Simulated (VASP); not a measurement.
# Sr3SbP in VASP: notebook, part 2 of 3

VASP 6.6.1.

### 3 Single point, PBEsol (strain -0.030 along x and y, +0.000 along z)

Contents of INCAR:

```
PREC = Accurate ; ENCUT = 520
EDIFF = 1E-7 ; ISMEAR = 0
SIGMA = 0.03 ; LREAL = False
LASPH = True ; NELM = 60
ALGO = Normal ; ISIF = 2
LWAVE = False ; LCHARG = False
GGA = PS ; NBANDS = 28
```

Contents of KPOINTS:

```
regular mesh
0
Gamma
  6 6 6
```

Contents of POSCAR:

```
Sr3SbP
1.0
    5.5678000000      0.0000000000      0.0000000000
    0.0000000000      5.5678000000      0.0000000000
    0.0000000000      0.0000000000      5.7400000000
Sr Sb P
3 1 1
Direct
    0.0000000000      0.5000000000      0.5000000000
    0.5000000000      0.0000000000      0.5000000000
    0.5000000000      0.5000000000      0.0000000000
    0.0000000000      0.0000000000      0.0000000000
    0.5000000000      0.5000000000      0.5000000000
```

Potentials or basis: VASP PAW PBE potentials, release 64 (Sr_sv, Sb, P).

Run with:

```console
> cat potpaw_PBE.64/Sr_sv/POTCAR potpaw_PBE.64/Sb/POTCAR potpaw_PBE.64/P/POTCAR > POTCAR
> mpirun -np 1 vasp_std > vasp.out
```

OUTCAR:

```text
PREC = Accurate
   ENCUT = 520
   EDIFF = 1E-7
   ISMEAR = 0
   LREAL = False
   LASPH = True
   NELM = 60
   ISIF = 2
   GGA = PS

 ion  position               nearest neighbor table
   1  0.000  0.500  0.500-   5 2.78   5 2.78   2 3.94   2 3.94   2 3.94   2 3.94   4 4.00   4 4.00
                             4 4.00   3 4.00   3 4.00   3 4.00   3 4.00   4 4.00
   2  0.500  0.000  0.500-   5 2.78   5 2.78   1 3.94   1 3.94   1 3.94   1 3.94   4 4.00   3 4.00
                             3 4.00   3 4.00   3 4.00   4 4.00   4 4.00   4 4.00
   3  0.500  0.500  0.000-   5 2.87   5 2.87   4 3.94   4 3.94   4 3.94   4 3.94   1 4.00   2 4.00
                             2 4.00   2 4.00   1 4.00   1 4.00   1 4.00   2 4.00
   4  0.000  0.000  0.000-   3 3.94   3 3.94   3 3.94   3 3.94   2 4.00   1 4.00   2 4.00   1 4.00
                             2 4.00   1 4.00   2 4.00   1 4.00
   5  0.500  0.500  0.500-   1 2.78   2 2.78   2 2.78   1 2.78   3 2.87   3 2.87

  LATTYP: Found a simple tetragonal cell.
 ALAT       =     5.5678000000
 C/A-ratio  =     1.0309278351

  Lattice vectors:

 A1 = (   5.5678000000,   0.0000000000,   0.0000000000)
 A2 = (   0.0000000000,   5.5678000000,   0.0000000000)
 A3 = (   0.0000000000,   0.0000000000,   5.7400000000)

Analysis of symmetry for initial positions (statically):
=====================================================================
 Subroutine PRICEL returns:
 Original cell was already a primitive cell.

 Routine SETGRP: Setting up the symmetry group for a
 simple tetragonal supercell.

 Subroutine GETGRP returns: Found 16 space group operations
 (whereof 16 operations were pure point group operations)
 out of a pool of 16 trial point group operations.

The static configuration has the point symmetry D_4h.

Analysis of symmetry for dynamics (positions and initial velocities):
=====================================================================
 Subroutine PRICEL returns:
 Original cell was already a primitive cell.

 Routine SETGRP: Setting up the symmetry group for a
 simple tetragonal supercell.

[... 132 lines left out ...]
  Fermi-wavevector in a.u.,A,eV,Ry     =   0.995409  1.881051 13.481198  0.990840
  Thomas-Fermi vector in A             =   2.127428
   LORBIT       =      0    0 simple, 1 ext, 2 COOP (PROOUT), +10 PAW based schemes
   GGA     = PS    functional components
   LHFCALC =     F    Hartree Fock is set to
   AEXX    =    0.0000 exact exchange contribution
   IVDW    =     0    specifies the selected vdW correction
   LEPSILON=     F    determine dielectric tensor
   LRPA    =     F    only Hartree local field effects (RPA)
 non-spin polarized calculation
 Gauss-broadening in eV      SIGMA  =   0.03
  energy-cutoff  :      520.00
  volume of cell :      177.94
 maximum number of plane-waves:      4824
 NGX is ok and might be reduce to    42
   NGX = 21   NGY = 21   NGZ = 21

 number of electron      40.0000000 magnetization

 Free energy of the ion-electron system (eV)
  ---------------------------------------------------
  ext. energy  EPLUGINS =         0.00000000
  ---------------------------------------------------
  free energy    TOTEN  =       -20.39838503 eV

  energy without entropy =      -20.39838503  energy(sigma->0) =      -20.39838503

 E-fermi :   3.0441     XC(G=0):  -8.5296

 val. band max:        2.8761902025   @ k =   0.0000   0.0000   0.0000
 cond. band min:       3.1637620189   @ k =   0.0000   0.0000   0.0000
 fundamental gap:      0.2875718163
 Fermi energy:         3.0440573233

 k-point     1 :       0.0000    0.0000    0.0000
  band No.  band energies     occupation
      1     -32.5689      2.00000
      2     -32.4794      2.00000
      3     -32.4513      2.00000
      4     -14.7651      2.00000
      5     -14.7651      2.00000
      6     -14.7597      2.00000
[... 733 lines left out ...]
     27       6.5185      0.00000
     28       6.7799      0.00000

 [... further k-points ...]

------------------------ aborting loop because EDIFF is reached ----------------------------------------

  FORCE on cell =-STRESS in cart. coord.  units (eV):
  Direction    XX          YY          ZZ          XY          YZ          ZX
  --------------------------------------------------------------------------------------
  -------------------------------------------------------------------------------------
  Total        1.9667315      1.9667315     -1.1011572      0.0000000      0.0000000     -0.0000000
  in kB       17.7082857     17.7082857     -9.9147269      0.0000000      0.0000000     -0.0000000
  external PRESSURE =       8.5006148 kB  Pullay stress =       0.0000000 kB

 VOLUME and BASIS-vectors are now :
 -----------------------------------------------------------------------------
  energy-cutoff  :      520.00
  volume of cell :      177.94
      direct lattice vectors                 reciprocal lattice vectors
     5.567800000  0.000000000  0.000000000     0.179604152  0.000000000  0.000000000
     0.000000000  5.567800000  0.000000000     0.000000000  0.179604152  0.000000000
     0.000000000  0.000000000  5.740000000     0.000000000  0.000000000  0.174216028

 POSITION                                       TOTAL-FORCE (eV/Angst)
 -----------------------------------------------------------------------------------
      0.00000      2.78390      2.87000         0.000000      0.000000      0.000000
      2.78390      0.00000      2.87000         0.000000      0.000000      0.000000
      2.78390      2.78390      0.00000         0.000000      0.000000      0.000000
      0.00000      0.00000      0.00000         0.000000      0.000000      0.000000
      2.78390      2.78390      2.87000         0.000000      0.000000      0.000000
 -----------------------------------------------------------------------------------
    total drift:                                0.000000     -0.000000      0.000000

  FREE ENERGIE OF THE ION-ELECTRON SYSTEM (eV)
  ---------------------------------------------------
  free  energy   TOTEN  =       -20.3983850317 eV

  energy  without entropy=      -20.3983850317  energy(sigma->0) =      -20.39838503
```

Run time: 5 min. Hardware: 1 thread of Oxide Virtual Turin-like, shared host; peak memory 0.36 GiB.

Results:

- Free energy: -20.3984 eV
- Pressure: 0.9 GPa
- Band gap on the k mesh: 0.29 eV

Caveat: the cell differs from its parent crystal (strain -0.030 along x and y, +0.000 along z); semilocal functionals underestimate gaps, and a narrow one can read as zero; the PAW data sets were made with another functional, which shifts forces and pressure a little; spin-orbit coupling is left out, which moves the levels of the heavy elements.

### 4 Single point, PBEsol (strain +0.000 along x and y, -0.030 along z)

Contents of INCAR:

```
SYSTEM = Sr3SbP
PREC = Accurate
ENCUT = 520
EDIFF = 1E-7
ISMEAR = 0
SIGMA = 0.03
LREAL = .FALSE.
LASPH = .TRUE.
NELM = 80
ALGO = Normal
ISIF = 2
LWAVE = .FALSE.
LCHARG = .TRUE.
GGA = PS
LELF = .TRUE.
LVHAR = .TRUE.
NBANDS = 28
```

Contents of KPOINTS:

```
Automatic mesh
0
G
  6 6 6
  0 0 0
```

POSCAR, as its differences from that of step 3:

```diff
@@ -2,5 +2,5 @@
 1.0
-    5.5678000000      0.0000000000      0.0000000000
-    0.0000000000      5.5678000000      0.0000000000
-    0.0000000000      0.0000000000      5.7400000000
+    5.7400000000      0.0000000000      0.0000000000
+    0.0000000000      5.7400000000      0.0000000000
+    0.0000000000      0.0000000000      5.5678000000
 Sr Sb P
```

Run with:

```console
> cat potpaw_PBE.64/Sr_sv/POTCAR potpaw_PBE.64/Sb/POTCAR potpaw_PBE.64/P/POTCAR > POTCAR
> mpirun -np 1 vasp_std > vasp.out
```

It took 5.3 min on 1 thread of Oxide Virtual Turin-like, shared host; peak memory 0.4 GiB.

Results (log left out):

* Free energy: -20.4076 eV
* Pressure: -0.2 GPa
* Band gap on the k mesh: 0.21 eV

Stress tensor (GPa, compression positive):
```
-1.12  0.00  0.00
 0.00 -1.12  0.00
 0.00  0.00  1.58
```

Levels at points of the mesh, in eV from the valence-band top:
```tsv
k point	band 16	band 17	band 18	band 19	band 20	band 21	band 22	band 23	band 24	band 25
(0.00, 0.00, 0.00)	-1.30	-1.09	-0.11	-0.11	0.00	0.21	0.49	0.65	0.91	0.94
(0.50, 0.00, 0.00)	-2.21	-1.25	-1.05	-0.96	-0.85	1.24	1.41	1.61	2.59	2.72
(0.50, 0.50, 0.00)	-2.98	-1.29	-1.28	-1.28	-0.92	1.68	1.97	1.97	2.31	2.77
(0.00, 0.00, 0.50)	-2.19	-1.31	-1.31	-0.97	-0.97	1.30	1.36	1.54	2.74	2.74
(0.50, 0.00, 0.50)	-2.98	-1.54	-1.29	-1.29	-1.02	1.75	1.90	1.93	2.21	2.68
(0.50, 0.50, 0.50)	-2.95	-2.95	-1.32	-1.30	-1.30	1.74	1.94	1.94	2.55	2.94
```

Caveat: the cell differs from its parent crystal (strain +0.000 along x and y, -0.030 along z); semilocal functionals underestimate gaps, and a narrow one can read as zero; the PAW data sets were made with another functional, which shifts forces and pressure a little; spin-orbit coupling is left out, which moves the levels of the heavy elements.

(Part 2 of 3 ends here.)
